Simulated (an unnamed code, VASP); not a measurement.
## Cross-check of ZnWO4 between VASP and the unnamed code

One calculation is typed for both programs; each brings its own data sets and cutoff. How far apart do they land? The cell is taken from a series of VASP runs on this material, whose earlier steps may have relaxed, scaled or displaced it; both programs get it as it stands. Other levels of theory on this material are compared in a session of their own.

Main program and level: unnamed code; plane waves, with VASP 6.6.1 beside it; band structure at r2SCAN, spin-orbit coupling.

## 1. The starting structure

The structure is monoclinic, space group P2/c (No. 13). Conventional cell: a = 4.699 Å, b = 5.729 Å, c = 4.937 Å, α = 90.00°, β = 90.61°, γ = 90.00°. W has 6 O at 1.80 to 2.14 Å nearest. Nearest to Zn lie 6 O at 2.03 to 2.23 Å. O has 1 W at 1.80 Å and 2 Zn at 2.09 to 2.23 Å nearest. O has 2 W at 1.92 to 2.14 Å and 1 Zn at 2.03 Å nearest. Farther neighbours and most contacts between anions are not listed.

## 2. The unnamed code: band structure, r2SCAN, spin-orbit coupling

The unnamed code runs on its fully relativistic PAW (standard-fr) files.

Levels along a path test the potential and the projectors away from the mesh points.

input.yaml

```yaml
crystal:
  lattice:
    - [4.6986, 0.0, 0.0]
    - [0.0, 5.7293, 0.0]
    - [-0.052988409, 0.0, 4.9364156144]
  atoms:
    - { symbol: W, position: [0.0, 0.81742, 0.75] }
    - { symbol: W, position: [0.0, 0.18258, 0.25] }
    - { symbol: Zn, position: [0.5, 0.316, 0.75] }
    - { symbol: Zn, position: [0.5, 0.684, 0.25] }
    - { symbol: O, position: [0.2565, 0.6223, 0.8996] }
    - { symbol: O, position: [0.7435, 0.6223, 0.6004] }
    - { symbol: O, position: [0.7435, 0.3777, 0.1004] }
    - { symbol: O, position: [0.2565, 0.3777, 0.3996] }
    - { symbol: O, position: [0.2169, 0.8949, 0.4363] }
    - { symbol: O, position: [0.7831, 0.8949, 0.0637] }
    - { symbol: O, position: [0.7831, 0.1051, 0.5637] }
    - { symbol: O, position: [0.2169, 0.1051, 0.9363] }
hamiltonian:
  xc: r2scan
  pseudopotentials: { kind: paw_fr }
magnetization:
  noncollinear: true
  spin_orbit: true
kpoints:
  mp_grid: { grid: [4, 4, 4] }
  band_path:
    path:
      - [0.0, 0.0, 0.0]
      - [0.0, 0.0, 0.21429]
      - [0.0, 0.0, 0.42857]
      - [-0.07071, 0.0, 0.5008]
      - [-0.28283, 0.0, 0.50319]
      - [-0.49495, 0.0, 0.50558]
      - [-0.49639, 0.0, 0.50399]
      - [-0.49856, 0.0, 0.50159]
      - [-0.5, 0.0, 0.5]
      - [-0.5, 0.21429, 0.5]
      - [-0.5, 0.42857, 0.5]
      - [-0.50072, 0.5, 0.4992]
      - [-0.50289, 0.5, 0.49681]
      - [-0.50505, 0.5, 0.49442]
      - [-0.50361, 0.5, 0.35316]
      - [-0.50144, 0.5, 0.14126]
      - [-0.5, 0.5, 0.0]
      - [-0.5, 0.28571, 0.0]
      - [-0.5, 0.07143, 0.0]
      - [-0.50072, 0.0, 0.07063]
      - [-0.50289, 0.0, 0.28252]
      - [-0.50505, 0.0, 0.49442]
      - [-0.35354, 0.5, 0.50399]
      - [-0.14141, 0.5, 0.50159]
      - [0.0, 0.5, 0.5]
      - [0.0, 0.5, 0.28571]
      - [0.0, 0.5, 0.07143]
      - [0.0, 0.5, 0.0]
      - [0.0, 0.07143, 0.5]
      - [0.0, 0.28571, 0.5]
      - [0.0, 0.5, 0.5]
    npoints: 1
scf:
  occupations: { method: gaussian, width: 0.03 }
  n_extra_bands: 24
output:
  forces: true
  stress: true
  eigenvalues: true
```

Started as:

```console
$ dft run input.yaml --threads 4 --pin off --max-ram 9216MiB --backend cpu --events-out ev --progress --plain --runs-dir out
```

Numbers of over 12 decimals in the logs are rounded to 6 here.

The program printed:

```text
scf.n_extra_bands = 24 over 100 filled bands (N_el = 100.0): the run solves 124 bands
Engine: dft, x86_64-unknown-linux-gnu
Pseudopotentials: kind: paw_fr
Pseudopotential: W, paw_fr, valence charge 14, recommended cutoff 500 eV (meta_gga), W.paw#standard-fr
Pseudopotential: Zn, paw_fr, valence charge 12, recommended cutoff 500 eV (meta_gga), Zn.paw#standard-fr
Pseudopotential: O, paw_fr, valence charge 6, recommended cutoff 500 eV (meta_gga), O.paw#standard-fr
Functional definition: r2SCAN
  parameter k0 = 0.174
  parameter k1 = 0.065
  parameter a1 = 4.9479
  exchange = r2scan_x(k0 = k0, k1 = k1, a1 = a1)
  correlation = r2scan_c
non-collinear run that drives no moment, with spin-orbit: no starting moment large enough to seed its density (crystal.atoms[].spin), no starting occupations that ask for one, no magnetisation constraint and no magnetic field, so the semilocal B_xc is pinned to zero
Crystal: 12 atoms, lattice volume = 132.887 Å³
Basis set: ecut = 500 eV, 3385 PW (Γ), exchange–correlation on 144×180×160 points (64 copies of the dense FFT grid, shifted against one another)
Bands: 124, of which v1, the nominal top of the filled ones, is band 100 counted from 1 (99 counted from 0)
Symmetry: 4 space group operations + 4 with time reversal
Magnetic group: BNS 13.66 (UNI 73), of the structure as read, at distance tolerance 5.1e-5 Å
k-points: 30 of 64
Projection manifold: j_resolved (fully-relativistic pseudo-atomic orbitals)
Non-local potential: W, projectors of the file, l = 0: 3, l = 1: 4, l = 2: 4, l = 3: 2
Non-local potential: Zn, projectors of the file, l = 0: 2, l = 1: 4, l = 2: 6, l = 3: 2
Non-local potential: O, projectors of the file, l = 0: 2, l = 1: 4, l = 2: 2
PAW form: soft (Blöchl's): semilocal exchange-correlation on the pseudo side does not see the compensation charge
PAW frozen core: W, regenerated for the run's functional (the file was generated under x = pbe(κ = 0.804, μ = 0.219515), c = pbe(β = 0.066725))
PAW frozen core: Zn, regenerated for the run's functional (the file was generated under x = pbe(κ = 0.804, μ = 0.219515), c = pbe(β = 0.066725))
PAW frozen core: O, regenerated for the run's functional (the file was generated under x = pbe(κ = 0.804, μ = 0.219515), c = pbe(β = 0.066725))
PAW one-centre angular grid: W, 590 points (default); XC on 160 Gauss nodes
PAW one-centre angular grid: Zn, 590 points (default); XC on 297 of its mesh's 2673 points in the sphere
PAW one-centre angular grid: O, 302 points (default); XC on 160 Gauss nodes
Initial density: superposition of atomic densities (chi_scale 0.1, normalization cell, long waves kept (reshape's long-wave potential 0.08 eV rms))
Initial wavefunctions: pseudopotential atomic-orbital guess
Functional: x = r2scan, c = r2scan; τ floored in thin density (d = 2e-4 eV/Å³)
SCF iter   1: F=—  HF=-31952.406483 eV  |F-HF|=—  |Δ(HF+E_count)|=         —  Δρ=1.42e-1  dr2=2.74e1  dr2_τ=5.09e-1  dr2_m=0.00e0 (ungated)  ethr=3.10e-3  |M|=0.00e0 ∫|m|=0.00e0 μB  |m|>n=0.0e0 m-floor=0.0e0 τ_xc=0.0e0  β_m=0.30  ⟨swp⟩=6.2  Hψ=8995  notcnv=0  defer=106
preconditioner: auto → Resta (q_TF=auto, 2.602 Å⁻¹)  ε∞=5.1  [insulator: Δε(μ)=5.118 eV  Ē_g=14.588 eV  σ=0.030 eV  W_gap=1.00  n_scr=38 (ndim 8)  ℏωp=29.5 eV  f_vac=0.001  D(μ)=0.00/eV (n_scr^D=0)  ε∞_Penn≈5.1]
spin=Noncollinear: Resta preconditioning applied to the charge; magnetization (m_x, m_y, m_z) channels mix plain (no charge-response kernel on spin).
SCF iter   2: F=—  HF=-31947.125438 eV  |F-HF|=—  |Δ(HF+E_count)|=    5.28e0  Δρ=7.37e-2  dr2=6.25e0  dr2_τ=1.31e-1  dr2_m=0.00e0 (ungated)  ethr=3.10e-3  |M|=0.00e0 ∫|m|=0.00e0 μB  |m|>n=0.0e0 m-floor=0.0e0 τ_xc=0.0e0  β_m=0.42  ⟨swp⟩=3.0  Hψ=3625  notcnv=0  defer=514
SCF iter   3: F=—  HF=-31946.334561 eV  |F-HF|=—  |Δ(HF+E_count)|=   7.91e-1  Δρ=2.91e-2  dr2=6.19e-1  dr2_τ=1.16e-2  dr2_m=0.00e0 (ungated)  ethr=3.10e-3  |M|=0.00e0 ∫|m|=0.00e0 μB  |m|>n=0.0e0 m-floor=0.0e0 τ_xc=0.0e0  β_m=0.61  ⟨swp⟩=2.1  Hψ=3148  notcnv=0  defer=518
SCF iter   4: F=—  HF=-31946.271150 eV  |F-HF|=—  |Δ(HF+E_count)|=   6.34e-2  Δρ=6.19e-3  dr2=5.01e-2  dr2_τ=1.97e-3  dr2_m=0.00e0 (ungated)  ethr=6.19e-4  |M|=0.00e0 ∫|m|=0.00e0 μB  |m|>n=0.0e0 m-floor=0.0e0 τ_xc=0.0e0  β_m=0.73  ⟨swp⟩=2.0  Hψ=3216  notcnv=0  defer=518
SCF iter   5: F=—  HF=-31946.291012 eV  |F-HF|=—  |Δ(HF+E_count)|=   1.99e-2  Δρ=3.13e-3  dr2=1.03e-2  dr2_τ=3.03e-4  dr2_m=0.00e0 (ungated)  ethr=5.01e-5  |M|=0.00e0 ∫|m|=0.00e0 μB  |m|>n=0.0e0 m-floor=0.0e0 τ_xc=0.0e0  β_m=0.87  ⟨swp⟩=2.0  Hψ=2751  notcnv=0  defer=518
SCF iter   6: F=—  HF=-31946.293224 eV  |F-HF|=—  |Δ(HF+E_count)|=   2.21e-3  Δρ=2.51e-3  dr2=7.07e-3  dr2_τ=2.25e-4  dr2_m=0.00e0 (ungated)  ethr=1.03e-5  |M|=0.00e0 ∫|m|=0.00e0 μB  |m|>n=0.0e0 m-floor=0.0e0 τ_xc=0.0e0  β_m=0.67  ⟨swp⟩=2.3  Hψ=3189  notcnv=0  defer=518
SCF iter   7: F=—  HF=-31946.291577 eV  |F-HF|=—  |Δ(HF+E_count)|=   1.65e-3  Δρ=3.48e-4  dr2=1.33e-4  dr2_τ=1.57e-6  dr2_m=0.00e0 (ungated)  ethr=7.07e-6  |M|=0.00e0 ∫|m|=0.00e0 μB  |m|>n=0.0e0 m-floor=0.0e0 τ_xc=0.0e0  β_m=0.84  ⟨swp⟩=2.0  Hψ=2789  notcnv=0  defer=518
SCF iter   8: F=—  HF=-31946.291697 eV  |F-HF|=—  |Δ(HF+E_count)|=   1.20e-4  Δρ=1.91e-4  dr2=3.13e-5  dr2_τ=1.87e-7  dr2_m=0.00e0 (ungated)  ethr=1.33e-7  |M|=0.00e0 ∫|m|=0.00e0 μB  |m|>n=0.0e0 m-floor=0.0e0 τ_xc=0.0e0  β_m=0.79  ⟨swp⟩=2.0  Hψ=2788  notcnv=0  defer=518
SCF iter   9: F=—  HF=-31946.291645 eV  |F-HF|=—  |Δ(HF+E_count)|=   5.20e-5  Δρ=9.67e-5  dr2=1.13e-5  dr2_τ=2.69e-7  dr2_m=0.00e0 (ungated)  ethr=3.13e-8  |M|=0.00e0 ∫|m|=0.00e0 μB  |m|>n=0.0e0 m-floor=0.0e0 τ_xc=0.0e0  β_m=0.69  ⟨swp⟩=2.0  Hψ=2650  notcnv=0  defer=518
SCF iter  10: F=—  HF=-31946.291643 eV  |F-HF|=—  |Δ(HF+E_count)|=   2.27e-6  Δρ=3.77e-5  dr2=1.94e-6  dr2_τ=2.10e-8  dr2_m=0.00e0 (ungated)  ethr=1.13e-8  |M|=0.00e0 ∫|m|=0.00e0 μB  |m|>n=0.0e0 m-floor=0.0e0 τ_xc=0.0e0  β_m=0.84  ⟨swp⟩=2.0  Hψ=2853  notcnv=0  defer=518
SCF iter  11: F=-31946.291642 eV  HF=-31946.291642 eV  |F-HF|=3.34e-9  |Δ(HF+E_count)|=   4.79e-7  Δρ=5.06e-6  dr2=3.26e-8  dr2_τ=6.44e-10  dr2_m=0.00e0 (ungated)  ethr=1.00e-10  |M|=0.00e0 ∫|m|=0.00e0 μB  |m|>n=0.0e0 m-floor=0.0e0 τ_xc=0.0e0  ⟨swp⟩=11.1  Hψ=10790  notcnv=0
SCF 1 converged in 11 iterations: F = -31946.291642 eV  dr2 = 3.26e-8
  greatest PAW one-centre occupation: 0.999 electrons in one spin orbital (limit 2), on the W atom at site 1 (counted from 0), in its partial waves of l = 0
NSCF: frozen V_eff on 31 k-points
SCF converged after 11 iterations
Magnetization: |M| = 0.0000 μB,  M = (+0.0000, +0.0000, +0.0000) μB
Absolute magnetization: 0.0000 μB (∫|m|)
  site 0: m = (+0.0000, +0.0000, +0.0000) μB, |m| = 0.0000 μB  (R = 0.74 Å)
  site 1: m = (+0.0000, +0.0000, +0.0000) μB, |m| = 0.0000 μB  (R = 0.74 Å)
  site 2: m = (+0.0000, +0.0000, +0.0000) μB, |m| = 0.0000 μB  (R = 0.84 Å)
  site 3: m = (+0.0000, +0.0000, +0.0000) μB, |m| = 0.0000 μB  (R = 0.84 Å)
  site 4: m = (+0.0000, +0.0000, +0.0000) μB, |m| = 0.0000 μB  (R = 0.74 Å)
  site 5: m = (+0.0000, +0.0000, +0.0000) μB, |m| = 0.0000 μB  (R = 0.74 Å)
  site 6: m = (+0.0000, +0.0000, +0.0000) μB, |m| = 0.0000 μB  (R = 0.74 Å)
  site 7: m = (+0.0000, +0.0000, +0.0000) μB, |m| = 0.0000 μB  (R = 0.74 Å)
  site 8: m = (+0.0000, +0.0000, +0.0000) μB, |m| = 0.0000 μB  (R = 0.79 Å)
  site 9: m = (+0.0000, +0.0000, +0.0000) μB, |m| = 0.0000 μB  (R = 0.79 Å)
  site 10: m = (+0.0000, +0.0000, +0.0000) μB, |m| = 0.0000 μB  (R = 0.79 Å)
  site 11: m = (+0.0000, +0.0000, +0.0000) μB, |m| = 0.0000 μB  (R = 0.79 Å)
Free energy (F): -31946.291642 eV
Harris-Foulkes:  -31946.291642 eV  (|F-HF|=3.34e-9)
Internal energy: -31946.291642 eV  (E = F + TS)
E sigma→0 (E₀):  -31946.291642 eV
Fermi energy:    9.854836 eV
--- Per-component energies (eV) ---
  E_band       = -468.605904
  E_kinetic    = 2562.501587
  E_local      = -7884.815929  (includes V_loc(G=0)·N_el)
  E_nonlocal   = 1617.380669
  E_hartree    = 3005.543343
  E_xc         = -1325.443285
  E_vxc        = -1460.896915  (∫ρ·V_xc dr)
  E_paw        = -22116.573972  (= ΣΔE_a)
  E_vpaw       = -1399.682583  (= ΣTr[D̂ρ^β])
  E_aug_tail   = 0.008357  (compensation charges beyond the density's cutoff)
  E_vtau       = 85.813655  (kinetic-family band-sum trace: ∫τ·v_τ [+ j·A + Jᵃ·Aᵃ] dr)
  E_ewald      = -7803.074710
  E_core_change = -1.817701  (= ΣΔE_core)
  E_smearing   = -0.000000  (= −TS)
  E_closure    = -0.000000  (closes the sum)
  Σ components = -31946.291642   (vs F -31946.291642, Δ=0.00e0)
--- Forces (eV/Å), atoms counted from 1 ---
  atom   1  W      0.00000000    -0.40680349     0.00000000
  atom   2  W      0.00000000     0.40680349     0.00000000
  atom   3  Zn     0.00000000     0.16097019     0.00000000
  atom   4  Zn     0.00000000    -0.16097019     0.00000000
  atom   5  O     -0.21072307     0.29694771    -0.03849790
  atom   6  O      0.21072307     0.29694771     0.03849790
  atom   7  O      0.21072307    -0.29694771     0.03849790
  atom   8  O     -0.21072307    -0.29694771    -0.03849790
  atom   9  O     -0.17174196    -0.02210672     0.13464419
  atom  10  O      0.17174196    -0.02210672    -0.13464419
  atom  11  O      0.17174196     0.02210672    -0.13464419
  atom  12  O     -0.17174196     0.02210672     0.13464419
  max |Σ_I F_I| component: 1.11e-16 eV/Å
--- Stress (GPa, compression-positive) ---
       -3.385722       0.000000      -0.188328
        0.000000      -2.762501       0.000000
       -0.188329       0.000000      -3.167473
  P = ⅓ Tr σ = -3.1052 GPa (-31.052 kbar)
--- Band table (eV; the first three rows and the last of 30) ---
  k-point 0: bands = [... 96 lower, 7.8807, 7.8807, 7.9418, 7.9418, 11.9025, 11.9025, 12.2456, 12.2456, ... 20 higher]
  k-point 1: bands = [... 96 lower, 7.9471, 7.9471, 8.1889, 8.1889, 11.9674, 11.9674, 12.0860, 12.0860, ... 20 higher]
  k-point 2: bands = [... 96 lower, 8.1024, 8.1024, 8.1024, 8.1024, 11.9885, 11.9885, 11.9885, 11.9885, ... 20 higher]
  k-point 29: bands = [... 96 lower, 7.8442, 7.8442, 7.8442, 7.8442, 12.1344, 12.1344, 12.1344, 12.1344, ... 20 higher]
```

Wall time 78 s (4 threads of Intel Xeon Platinum 8559C (Emerald Rapids), shared host); peak memory 2.2 GiB; 5 min of CPU time.

Reading the cycles: dr2 is the Hartree energy of the density residual (eV), the measure of convergence; HF is the Harris–Foulkes estimate of the energy, which meets the free energy F at convergence.

(Continued in part 2 of 2.)

[Lines on the potential files, build, host, timing and source positions are cut from VASP's logs without a mark.]

[Logs are printed without paths, hosts, clocks, repeated set-up lines and the standing remarks that a program may print on its own settings, such as how far it seeks lower states.]

[Hosts, paths, dates, database ids (printed as entryN), source tags and the programs' standing remarks are cut or masked in the printed files.]
